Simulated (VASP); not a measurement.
# NbB2 (P6/mmm) in VASP: notebook

Runs on NbB2. Level: PBEsol. Tasks: single point, relaxation of shape and atoms at fixed volume.

Program: VASP 6.6.1. These are calculated values, not measurements. Logs are shortened: lines on timing, memory, paths and dates and some standing lists are left out, and cuts for length are marked.

**1. The cell of the first run**

It takes space group P6/mmm (No. 191, hexagonal). Conventional cell: a = 3.152 Å, b = 3.152 Å, c = 3.363 Å, α = 90.00°, β = 90.00°, γ = 120.00°. Nb (site symmetry 6/mmm) has 12 B at 2.48 Å and 6 Nb at 3.15 Å within 3.3 Å. Within 2.4 Å of B (site symmetry -6m2) lie 3 B at 1.82 Å.

**2. Single point, PBEsol (volume scaled by 1.06, then relaxed in part)**

Contents of INCAR:

```
PREC = Accurate
ENCUT = 520
EDIFF = 1E-6
ISMEAR = 0
SIGMA = 0.1
LREAL = F
LASPH = T
NELM = 60
ALGO = Normal
ISIF = 2
LWAVE = F
LCHARG = F
GGA = PS
NBANDS = 16
```

Contents of KPOINTS:

```
Automatic mesh
0
Gamma
  18 18 12
```

Contents of POSCAR:

```
NbB2
1.0
    3.1515533669      0.0000000000      0.0000000000
   -1.5757766835      2.7293252771      0.0000000000
    0.0000000000      0.0000000000      3.3633808337
Nb B
1 2
Direct
    0.0000000000      0.0000000000      0.0000000000
    0.3333333333      0.6666666667      0.5000000000
    0.6666666667      0.3333333333      0.5000000000
```

Potentials or basis: VASP PAW PBE potentials, release 64 (Nb_sv, B).

Launch:

```
$ cat potpaw_PBE.64/Nb_sv/POTCAR potpaw_PBE.64/B/POTCAR > POTCAR
$ mpirun -np 1 vasp_std > vasp.out
```

OUTCAR:

```text
PREC = Accurate
   ENCUT = 520
   EDIFF = 1E-6
   ISMEAR = 0
   LREAL = F
   LASPH = T
   NELM = 60
   ISIF = 2
   GGA = PS

 ion  position               nearest neighbor table
   1  0.000  0.000  0.000-   2 2.48   3 2.48   2 2.48   3 2.48   3 2.48   3 2.48   2 2.48   2 2.48
                             3 2.48   3 2.48   2 2.48   2 2.48
   2  0.333  0.667  0.500-   3 1.82   3 1.82   3 1.82   1 2.48   1 2.48   1 2.48   1 2.48   1 2.48
                             1 2.48
   3  0.667  0.333  0.500-   2 1.82   2 1.82   2 1.82   1 2.48   1 2.48   1 2.48   1 2.48   1 2.48
                             1 2.48

  LATTYP: Found a hexagonal cell.
 ALAT       =     3.1515533669
 C/A-ratio  =     1.0672136696

  Lattice vectors:

 A1 = (   3.1515533669,   0.0000000000,   0.0000000000)
 A2 = (  -1.5757766835,   2.7293252771,   0.0000000000)
 A3 = (   0.0000000000,   0.0000000000,   3.3633808337)

Analysis of symmetry for initial positions (statically):
=====================================================================
 Subroutine PRICEL returns:
 Original cell was already a primitive cell.

 Routine SETGRP: Setting up the symmetry group for a
 hexagonal supercell.

 Subroutine GETGRP returns: Found 24 space group operations
 (whereof 24 operations were pure point group operations)
 out of a pool of 24 trial point group operations.

The static configuration has the point symmetry D_6h.

Analysis of symmetry for dynamics (positions and initial velocities):
=====================================================================
 Subroutine PRICEL returns:
 Original cell was already a primitive cell.

 Routine SETGRP: Setting up the symmetry group for a
 hexagonal supercell.

 Subroutine GETGRP returns: Found 24 space group operations
 (whereof 24 operations were pure point group operations)
 out of a pool of 24 trial point group operations.

The dynamic configuration has the point symmetry D_6h.

 Subroutine INISYM returns: Found 24 space group operations
 (whereof 24 operations are pure point group operations),
 and found     1 'primitive' translations

----------------------------------------------------------------------------------------

                                     Primitive cell

  volume of cell :      28.9305

  direct lattice vectors                    reciprocal lattice vectors
     3.151553367  0.000000000  0.000000000     0.317303845  0.183195460  0.000000000
    -1.575776683  2.729325277  0.000000000     0.000000000  0.366390920  0.000000000
     0.000000000  0.000000000  3.363380834     0.000000000  0.000000000  0.297319884

  length of vectors
     3.151553367  3.151553367  3.363380834     0.366390920  0.366390920  0.297319884

  position of ions in fractional coordinates (direct lattice)
     0.000000000  0.000000000  0.000000000
     0.333333333  0.666666667  0.500000000
     0.666666667  0.333333333  0.500000000

  ion indices of the primitive-cell ions
   primitive index   ion index
                 1           1
                 2           2
                 3           3

----------------------------------------------------------------------------------------

 KPOINTS: Automatic mesh

Automatic generation of k-mesh.
 Grid dimensions read from file:
 generate k-points for:   18   18   12

 Generating k-lattice:

  Cartesian coordinates                     Fractional coordinates (reciprocal lattice)
     0.017627991  0.010177526  0.000000000     0.055555556  0.000000000  0.000000000
     0.000000000  0.020355051  0.000000000     0.000000000  0.055555556  0.000000000
     0.000000000  0.000000000  0.024776657     0.000000000  0.000000000  0.083333333

  Length of vectors
     0.020355051  0.020355051  0.024776657

  Shift w.r.t. Gamma in fractional coordinates (k-lattice)
     0.000000000  0.000000000  0.000000000

 Subroutine IBZKPT returns following result:
 ===========================================

 Found    259 irreducible k-points:

 Following reciprocal coordinates:
            Coordinates               Weight
  0.000000  0.000000  0.000000      1.000000
  0.055556 -0.000000  0.000000      6.000000
  0.111111 -0.000000  0.000000      6.000000
  0.166667  0.000000  0.000000      6.000000
  0.222222 -0.000000  0.000000      6.000000
  0.277778 -0.000000  0.000000      6.000000
[... 16 lines left out ...]
  0.333333  0.111111  0.000000     12.000000
  0.388889  0.111111  0.000000     12.000000
 [... further k-points ...]
   k-points           NKPTS =    259   k-points in BZ     NKDIM =    259   number of bands    NBANDS=     16
   number of dos      NEDOS =    301   number of ions     NIONS =      3
   total plane-waves  NPLWV =  16128
   dimension x,y,z NGX =    24 NGY =   24 NGZ =   28
   dimension x,y,z NGXF=    48 NGYF=   48 NGZF=   56
   ions per type =               1   2
   NGX,Y,Z   is equivalent  to a cutoff of  12.66, 12.66, 13.84 a.u.
   NGXF,Y,Z  is equivalent  to a cutoff of  25.32, 25.32, 27.68 a.u.
 SYSTEM =  unknown system
   PREC   = accura    normal or accurate (medium, high low for compatibility)
   ISTART =      0    job   : 0-new  1-cont  2-samecut
   ICHARG =      2    charge: 1-file 2-atom 10-const
   ISPIN  =      1    spin polarized calculation?
   LNONCOLLINEAR =      F non collinear calculations
   LSORBIT =      F    spin-orbit coupling
   LASPH  =      T    aspherical Exc in radial PAW
   ENCUT  =  520.0 eV  38.22 Ry    6.18 a.u.   5.86  5.86  6.25*2*pi/ulx,y,z
   NELM   =     60;   NELMIN=  2; NELMDL= -5     # of ELM steps
   EDIFF  = 0.1E-05   stopping-criterion for ELM
   LREAL  =      F    real-space projection
[... 7 lines left out ...]
   TEBEG  =    0.0;   TEEND  =   0.0 temperature during run
   PSTRESS=    0.0 pullay stress
   NELECT =      19.0000    total number of electrons
   NUPDOWN=      -1.0000    fix difference up-down
   EMIN   =  10.00;   EMAX   =-10.00  energy-range for DOS
   EFERMI =   0.00;   METHOD = LEGACY
   ISMEAR =     0;   SIGMA  =   0.10  broadening in eV -4-tet -1-fermi 0-gaus
   EFERMI_NEDOS =   21; number of points for ismear=-14 and -15
   IALGO  =     38    algorithm
   IMIX   =      4    mixing-type and parameters
     AMIX     =   0.40;   BMIX     =  1.00
     AMIX_MAG =   1.60;   BMIX_MAG =  1.00
  volume/ion in A,a.u.               =       9.64        65.08
  Fermi-wavevector in a.u.,A,eV,Ry     =   1.423008  2.689095 27.551144  2.024952
  Thomas-Fermi vector in A             =   2.543651
   LORBIT       =      0    0 simple, 1 ext, 2 COOP (PROOUT), +10 PAW based schemes
   GGA     = PS    functional components
   LHFCALC =     F    Hartree Fock is set to
   AEXX    =    0.0000 exact exchange contribution
   IVDW    =     0    specifies the selected vdW correction
   LEPSILON=     F    determine dielectric tensor
   LRPA    =     F    only Hartree local field effects (RPA)
 non-spin polarized calculation
 Gauss-broadening in eV      SIGMA  =   0.10
  energy-cutoff  :      520.00
  volume of cell :       28.93
 maximum number of plane-waves:       792
 NGX is ok and might be reduce to    24
   NGX = 11   NGY = 11   NGZ = 13

 number of electron      18.9999998 magnetization

 Free energy of the ion-electron system (eV)
  ---------------------------------------------------
  ext. energy  EPLUGINS =         0.00000000
  ---------------------------------------------------
  free energy    TOTEN  =       -27.32346333 eV

  energy without entropy =      -27.31801825  energy(sigma->0) =      -27.32074079

 E-fermi :  11.8579     XC(G=0): -12.9528

 val. band max:       11.8439065536   @ k =   0.2222   0.1667   0.0000
 cond. band min:      11.8616688786   @ k =   0.1667   0.0556   0.0833
 fundamental gap:      0.0177623250
 Fermi energy:        11.8578692378

 k-point     1 :       0.0000    0.0000    0.0000
  band No.  band energies     occupation
      1     -43.8660      2.00000
      2     -20.0558      2.00000
      3     -19.6547      2.00000
      4     -19.6547      2.00000
      5      -2.1356      2.00000
      6       7.7025      2.00000
[... 8 lines left out ...]
     15      15.9846      0.00000
     16      15.9846      0.00000

 k-point     2 :       0.0556   -0.0000    0.0000
  band No.  band energies     occupation
      1     -43.8638      2.00000
      2     -20.0526      2.00000
      3     -19.6747      2.00000
      4     -19.6592      2.00000
      5      -2.0746      2.00000
      6       7.5372      2.00000
[... 8 lines left out ...]
     15      16.3391      0.00000
     16      16.4824      0.00000

 k-point     3 :       0.1111   -0.0000    0.0000
  band No.  band energies     occupation
      1     -43.8576      2.00000
      2     -20.0433      2.00000
      3     -19.7321      2.00000
      4     -19.6722      2.00000
      5      -1.8940      2.00000
      6       7.0908      2.00000
[... 8 lines left out ...]
     15      16.9270      0.00000
     16      17.4252      0.00000

 k-point     4 :       0.1667    0.0000    0.0000
  band No.  band energies     occupation
      1     -43.8480      2.00000
      2     -20.0290      2.00000
      3     -19.8191      2.00000
      4     -19.6920      2.00000
      5      -1.6014      2.00000
      6       6.4653      2.00000
[... 8 lines left out ...]
     15      17.8583      0.00000
     16      17.9868      0.00000

 k-point     5 :       0.2222   -0.0000    0.0000
  band No.  band energies     occupation
      1     -43.8362      2.00000
      2     -20.0115      2.00000
      3     -19.9242      2.00000
      4     -19.7163      2.00000
      5      -1.2074      2.00000
      6       5.7459      2.00000
[... 8 lines left out ...]
     15      17.7504      0.00000
     16      19.0196      0.00000

 k-point     6 :       0.2778   -0.0000    0.0000
  band No.  band energies     occupation
      1     -43.8236      2.00000
      2     -20.0342      2.00000
      3     -19.9928      2.00000
      4     -19.7420      2.00000
      5      -0.7247      2.00000
      6       4.9839      2.00000
[... 8 lines left out ...]
     15      17.9912      0.00000
     16      20.2901      0.00000

 k-point     7 :       0.3333    0.0000    0.0000
  band No.  band energies     occupation
      1     -43.8118      2.00000
      2     -20.1358      2.00000
      3     -19.9751      2.00000
      4     -19.7660      2.00000
      5      -0.1667      2.00000
      6       4.2072      2.00000
[... 8 lines left out ...]
     15      18.6021      0.00000
     16      20.5380      0.00000

 k-point     8 :       0.3889    0.0000    0.0000
  band No.  band energies     occupation
      1     -43.8021      2.00000
      2     -20.2175      2.00000
      3     -19.9607      2.00000
      4     -19.7854      2.00000
      5       0.4518      2.00000
      6       3.4330      2.00000
[... 8 lines left out ...]
     15      19.3234      0.00000
     16      19.7780      0.00000

 k-point     9 :       0.4444   -0.0000    0.0000
  band No.  band energies     occupation
      1     -43.7957      2.00000
      2     -20.2703      2.00000
      3     -19.9512      2.00000
      4     -19.7981      2.00000
      5       1.1074      2.00000
      6       2.6844      2.00000
[... 8 lines left out ...]
     15      18.9821      0.00000
     16      19.9131      0.00000
[... 172 lines left out ...]
 k-point    19 :       0.1111    0.1111    0.0000
  band No.  band energies     occupation
      1     -43.8427      2.00000
      2     -20.0212      2.00000
      3     -19.8598      2.00000
      4     -19.7101      2.00000
      5      -1.4294      2.00000
      6       6.2288      2.00000
[... 8 lines left out ...]
     15      17.7294      0.00000
     16      17.9688      0.00000

 k-point    20 :       0.1667    0.1111    0.0000
  band No.  band energies     occupation
      1     -43.8316      2.00000
      2     -20.0046      2.00000
      3     -19.9506      2.00000
      4     -19.7405      2.00000
      5      -1.0407      2.00000
      6       5.6334      2.00000
[... 8 lines left out ...]
     15      17.8775      0.00000
     16      18.8274      0.00000

 k-point    21 :       0.2222    0.1111    0.0000
  band No.  band energies     occupation
      1     -43.8198      2.00000
      2     -20.0453      2.00000
      3     -19.9870      2.00000
      4     -19.7733      2.00000
      5      -0.5624      2.00000
      6       4.9700      2.00000
[... 8 lines left out ...]
     15      17.9545      0.00000
     16      19.8266      0.00000

 k-point    22 :       0.2778    0.1111    0.0000
  band No.  band energies     occupation
      1     -43.8086      2.00000
      2     -20.1328      2.00000
      3     -19.9704      2.00000
      4     -19.8040      2.00000
      5      -0.0073      2.00000
      6       4.2607      2.00000
[... 8 lines left out ...]
     15      18.2762      0.00000
     16      20.5018      0.00000

 k-point    23 :       0.3333    0.1111    0.0000
  band No.  band energies     occupation
      1     -43.7995      2.00000
      2     -20.2033      2.00000
      3     -19.9569      2.00000
      4     -19.8290      2.00000
      5       0.6108      2.00000
      6       3.5257      2.00000
[... 8 lines left out ...]
     15      19.0543      0.00000
     16      20.1087      0.00000

 k-point    24 :       0.3889    0.1111    0.0000
  band No.  band energies     occupation
      1     -43.7935      2.00000
      2     -20.2489      2.00000
      3     -19.9480      2.00000
      4     -19.8453      2.00000
      5       1.2718      2.00000
      6       2.7912      2.00000
[... 8 lines left out ...]
     15      19.5358      0.00000
     16      19.7050      0.00000

 [... further k-points ...]
[... 5 lines left out ...]
  --------------------------------------------------------------------------------------
  -------------------------------------------------------------------------------------
  Total       -2.8335987     -2.8335987     -2.8727800      0.0000000      0.0000000     -0.0000000
  in kB     -156.9252852   -156.9252852   -159.0951536      0.0000000      0.0000000     -0.0000000
  external PRESSURE =    -157.6485746 kB  Pullay stress =       0.0000000 kB

 VOLUME and BASIS-vectors are now :
 -----------------------------------------------------------------------------
  energy-cutoff  :      520.00
  volume of cell :       28.93
      direct lattice vectors                 reciprocal lattice vectors
     3.151553367  0.000000000  0.000000000     0.317303845  0.183195460  0.000000000
    -1.575776683  2.729325277  0.000000000     0.000000000  0.366390920  0.000000000
     0.000000000  0.000000000  3.363380834     0.000000000  0.000000000  0.297319884

 POSITION                                       TOTAL-FORCE (eV/Angst)
 -----------------------------------------------------------------------------------
      0.00000      0.00000      0.00000         0.000000      0.000000      0.000000
     -0.00000      1.81955      1.68169         0.000000      0.000000     -0.000000
      1.57578      0.90978      1.68169        -0.000000      0.000000      0.000000
 -----------------------------------------------------------------------------------
    total drift:                               -0.000000      0.000000     -0.000000

  FREE ENERGIE OF THE ION-ELECTRON SYSTEM (eV)
  ---------------------------------------------------
  free  energy   TOTEN  =       -27.3234633281 eV

  energy  without entropy=      -27.3180182523  energy(sigma->0) =      -27.32074079
```

Run time: 83 s. Hardware: 1 thread of Intel Xeon Platinum 8488C (Sapphire Rapids), shared host; peak memory 0.24 GiB.

What came out:

```yaml
Free_energy: -27.3235 eV
Pressure: -15.8 GPa
```

Stress tensor (GPa, compression positive):
```
-15.69   0.00   0.00
  0.00 -15.69   0.00
  0.00   0.00 -15.91
```

Caveat: the PAW data sets were made with another functional, which shifts forces and pressure a little.

(Continued in part 2 of 2.)
